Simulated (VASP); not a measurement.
# TiAu (Pm-3m) in VASP: a series of runs, part 3 of 3

VASP 6.6.1. The steps go on from the part before.

### Step 5. Electric field gradients, PBEsol (18.26 Å³/atom)

This run uses another cell than the first one, of 18.26 Å³/atom.

The input, INCAR:

```
PREC     = Accurate       # precision mode
ENCUT    = 520            # plane-wave cutoff, eV
EDIFF    = 1E-8           # SCF threshold, eV
ISMEAR   = -1             # smearing method
SIGMA    = 0.08           # smearing width, eV
LREAL    = F              # projectors in reciprocal space
LASPH    = T              # aspherical terms in the spheres
NELM     = 60             # most SCF steps
ALGO     = Normal         # electronic algorithm
ISIF     = 2              # what is computed and relaxed
LWAVE    = F              # write WAVECAR
LCHARG   = F              # write CHGCAR
GGA      = PS             # functional
LEFG     = T            
NBANDS   = 18             # bands
```

The input, KPOINTS:

```
Automatic mesh
0
Gamma
  10 10 10
```

The input, POSCAR:

```
TiAu
1.0
    3.3178201242      0.0000000000      0.0000000000
    0.0000000000      3.3178201242      0.0000000000
    0.0000000000      0.0000000000      3.3178201242
Ti Au
1 1
Direct
    0.5000000000      0.5000000000      0.5000000000
    0.0000000000      0.0000000000      0.0000000000
```

Potentials or basis: VASP PAW PBE potentials, release 64 (Ti_sv, Au).

Run with:

```console
> cat potpaw_PBE.64/Ti_sv/POTCAR potpaw_PBE.64/Au/POTCAR > POTCAR
> mpirun -np 1 vasp_std > vasp.out
```

OUTCAR:

```text
PREC = Accurate
   ENCUT = 520
   EDIFF = 1E-8
   ISMEAR = -1
   LREAL = F
   LASPH = T
   NELM = 60
   ISIF = 2
   GGA = PS

 ion  position               nearest neighbor table
   1  0.500  0.500  0.500-   2 2.87   2 2.87   2 2.87   2 2.87   2 2.87   2 2.87   2 2.87   2 2.87

   2  0.000  0.000  0.000-   1 2.87   1 2.87   1 2.87   1 2.87   1 2.87   1 2.87   1 2.87   1 2.87

  LATTYP: Found a simple cubic cell.
 ALAT       =     3.3178201242

  Lattice vectors:

 A1 = (   3.3178201242,   0.0000000000,   0.0000000000)
 A2 = (   0.0000000000,   3.3178201242,   0.0000000000)
 A3 = (   0.0000000000,   0.0000000000,   3.3178201242)

Analysis of symmetry for initial positions (statically):
=====================================================================
 Subroutine PRICEL returns:
 Original cell was already a primitive cell.

 Routine SETGRP: Setting up the symmetry group for a
 simple cubic supercell.

 Subroutine GETGRP returns: Found 48 space group operations
 (whereof 48 operations were pure point group operations)
 out of a pool of 48 trial point group operations.

The static configuration has the point symmetry O_h .

Analysis of symmetry for dynamics (positions and initial velocities):
=====================================================================
 Subroutine PRICEL returns:
 Original cell was already a primitive cell.

 Routine SETGRP: Setting up the symmetry group for a
 simple cubic supercell.

 Subroutine GETGRP returns: Found 48 space group operations
 (whereof 48 operations were pure point group operations)
 out of a pool of 48 trial point group operations.

The dynamic configuration has the point symmetry O_h .

 Subroutine INISYM returns: Found 48 space group operations
 (whereof 48 operations are pure point group operations),
 and found     1 'primitive' translations

----------------------------------------------------------------------------------------

                                     Primitive cell

  volume of cell :      36.5223

  direct lattice vectors                    reciprocal lattice vectors
     3.317820124  0.000000000  0.000000000     0.301402717  0.000000000  0.000000000
     0.000000000  3.317820124  0.000000000     0.000000000  0.301402717  0.000000000
     0.000000000  0.000000000  3.317820124     0.000000000  0.000000000  0.301402717

  length of vectors
     3.317820124  3.317820124  3.317820124     0.301402717  0.301402717  0.301402717

  position of ions in fractional coordinates (direct lattice)
     0.500000000  0.500000000  0.500000000
     0.000000000  0.000000000  0.000000000

  ion indices of the primitive-cell ions
   primitive index   ion index
                 1           1
                 2           2

----------------------------------------------------------------------------------------

 KPOINTS: Automatic mesh

Automatic generation of k-mesh.
 Grid dimensions read from file:
 generate k-points for:   10   10   10

[... 64 lines left out ...]
   LREAL  =      F    real-space projection
   EDIFFG = 0.1E-06   stopping-criterion for IOM
   NSW    =      0    number of steps for IOM
   IBRION =     -1    ionic relax: 0-MD 1-quasi-New 2-CG
   NFREE  =      0    steps in history (QN), initial steepest desc. (CG)
   ISIF   =      2    stress and relaxation
   ISYM   =      2    0-nonsym 1-usesym 2-fastsym
   POTIM  = 0.5000    time-step for ionic-motion
   TEBEG  =    0.0;   TEEND  =   0.0 temperature during run
   PSTRESS=    0.0 pullay stress
   NELECT =      23.0000    total number of electrons
   NUPDOWN=      -1.0000    fix difference up-down
   EMIN   =  10.00;   EMAX   =-10.00  energy-range for DOS
   EFERMI =   0.00;   METHOD = LEGACY
   ISMEAR =    -1;   SIGMA  =   0.08  broadening in eV -4-tet -1-fermi 0-gaus
   EFERMI_NEDOS =   21; number of points for ismear=-14 and -15
   IALGO  =     38    algorithm
   IMIX   =      4    mixing-type and parameters
     AMIX     =   0.40;   BMIX     =  1.00
     AMIX_MAG =   1.60;   BMIX_MAG =  1.00
  volume/ion in A,a.u.               =      18.26       123.23
  Fermi-wavevector in a.u.,A,eV,Ry     =   1.403238  2.651735 26.790910  1.969076
  Thomas-Fermi vector in A             =   2.525920
   LORBIT       =      0    0 simple, 1 ext, 2 COOP (PROOUT), +10 PAW based schemes
   GGA     = PS    functional components
   LHFCALC =     F    Hartree Fock is set to
   AEXX    =    0.0000 exact exchange contribution
   IVDW    =     0    specifies the selected vdW correction
   LEPSILON=     F    determine dielectric tensor
   LRPA    =     F    only Hartree local field effects (RPA)
 non-spin polarized calculation
  energy-cutoff  :      520.00
  volume of cell :       36.52
 maximum number of plane-waves:      1021
 NGX is ok and might be reduce to    28
   NGX = 13   NGY = 13   NGZ = 13

 number of electron      22.9999998 magnetization

 Free energy of the ion-electron system (eV)
  ---------------------------------------------------
  ext. energy  EPLUGINS =         0.00000000
  ---------------------------------------------------
  free energy    TOTEN  =       -12.84758540 eV

  energy without entropy =      -12.77043544  energy(sigma->0) =      -12.80901042

 E-fermi :   8.3896     XC(G=0): -11.9484

 val. band max:        8.3862439583   @ k =   0.3000   0.2000   0.0000
 cond. band min:       8.4080814395   @ k =   0.5000   0.2000   0.2000
 fundamental gap:      0.0218374812
 Fermi energy:         8.3896132566

 k-point     1 :       0.0000    0.0000    0.0000
  band No.  band energies     occupation
      1     -48.9625      2.00000
      2     -25.2370      2.00000
      3     -25.2370      2.00000
      4     -25.2370      2.00000
      5       0.1032      2.00000
      6       2.5722      2.00000
[... 481 lines left out ...]
      5       1.6661      2.00000
      6       3.0332      2.00000
[... 10 lines left out ...]
     17      16.4370      0.00000
     18      17.1185      0.00000

 [... further k-points ...]
[... 5 lines left out ...]
  --------------------------------------------------------------------------------------
  -------------------------------------------------------------------------------------
  Total       -2.6730433     -2.6730433     -2.6730433      0.0000000     -0.0000000      0.0000000
  in kB     -117.2622095   -117.2622095   -117.2622095      0.0000000     -0.0000000      0.0000000
  external PRESSURE =    -117.2622095 kB  Pullay stress =       0.0000000 kB

 VOLUME and BASIS-vectors are now :
 -----------------------------------------------------------------------------
  energy-cutoff  :      520.00
  volume of cell :       36.52
      direct lattice vectors                 reciprocal lattice vectors
     3.317820124  0.000000000  0.000000000     0.301402717  0.000000000  0.000000000
     0.000000000  3.317820124  0.000000000     0.000000000  0.301402717  0.000000000
     0.000000000  0.000000000  3.317820124     0.000000000  0.000000000  0.301402717

 POSITION                                       TOTAL-FORCE (eV/Angst)
 -----------------------------------------------------------------------------------
      1.65891      1.65891      1.65891         0.000000      0.000000      0.000000
      0.00000      0.00000      0.00000         0.000000      0.000000      0.000000
 -----------------------------------------------------------------------------------
    total drift:                                0.000000      0.000000      0.000000

  FREE ENERGIE OF THE ION-ELECTRON SYSTEM (eV)
  ---------------------------------------------------
  free  energy   TOTEN  =       -12.8475854016 eV

  energy  without entropy=      -12.7704354387  energy(sigma->0) =      -12.80901042

 Electric field gradients (V/A^2)
---------------------------------------------------------------------
 ion       V_xx      V_yy      V_zz      V_xy      V_xz      V_yz
---------------------------------------------------------------------
   1       0.000     0.000    -0.000     0.000    -0.000    -0.000
   2      -0.000    -0.000    -0.000    -0.000     0.000    -0.000
---------------------------------------------------------------------

 Electric field gradients after diagonalization (V/A^2)
 (convention: |V_zz| > |V_xx| > |V_yy|)
----------------------------------------------------------------------
 ion       V_xx      V_yy      V_zz     asymmetry (V_yy - V_xx)/ V_zz
----------------------------------------------------------------------
   1       0.000     0.000    -0.000       0.081
   2      -0.000    -0.000    -0.000      -0.131
----------------------------------------------------------------------

           NMR quadrupolar parameters

 Cq : quadrupolar parameter    Cq=e*Q*V_zz/h
 eta: asymmetry parameters     (V_yy - V_xx)/ V_zz
 Q  : nuclear electric quadrupole moment in mb (millibarn)
----------------------------------------------------------------------
 ion       Cq(MHz)       eta       Q (mb)
----------------------------------------------------------------------
   1      -0.000       0.081       1.000
   2      -0.000      -0.131       1.000
----------------------------------------------------------------------
```

It took 62 s on 1 thread of Intel Xeon Platinum 8259CL at 2.50GHz (Skylake/Cascade Lake), shared host; peak memory 0.18 GiB.

Results:

* Free energy: -12.8476 eV
* Pressure: -11.7 GPa
* Band gap on the k mesh: zero (an odd number of electrons rules out a gap without spin polarisation)
* Largest electric field gradient by atom: zero within the noise of the run

Caveat: the pressure is far from zero, so the cell isn’t at rest at this level; the potentials were made for another functional, which shifts forces and pressure; spin-orbit coupling is left out, which moves the levels of the heavy elements.

### Step 6. Overview

```tsv
cell	gap on the mesh (eV)	pressure (GPa)
a = 3.276 Å, 2 atoms	none	-7.5
a = 3.297 Å, 2 atoms	none	-9.7
a = 3.318 Å, 2 atoms	none	-11.7
```

Alike in all rows: task electric field gradients; level PBEsol; potentials or basis VASP PAW PBE potentials, release 64 (Ti_sv, Au); no spin polarisation; k mesh 10 × 10 × 10; cutoff (eV) 520; smearing fermi-dirac 0.08 eV.

Caveats: the pressure is far from zero, so the cell isn’t at rest at this level; the potentials were made for another functional, which shifts forces and pressure; spin-orbit coupling is left out, which moves the levels of the heavy elements.

Absolute energies hang on the potentials; compare differences alone.
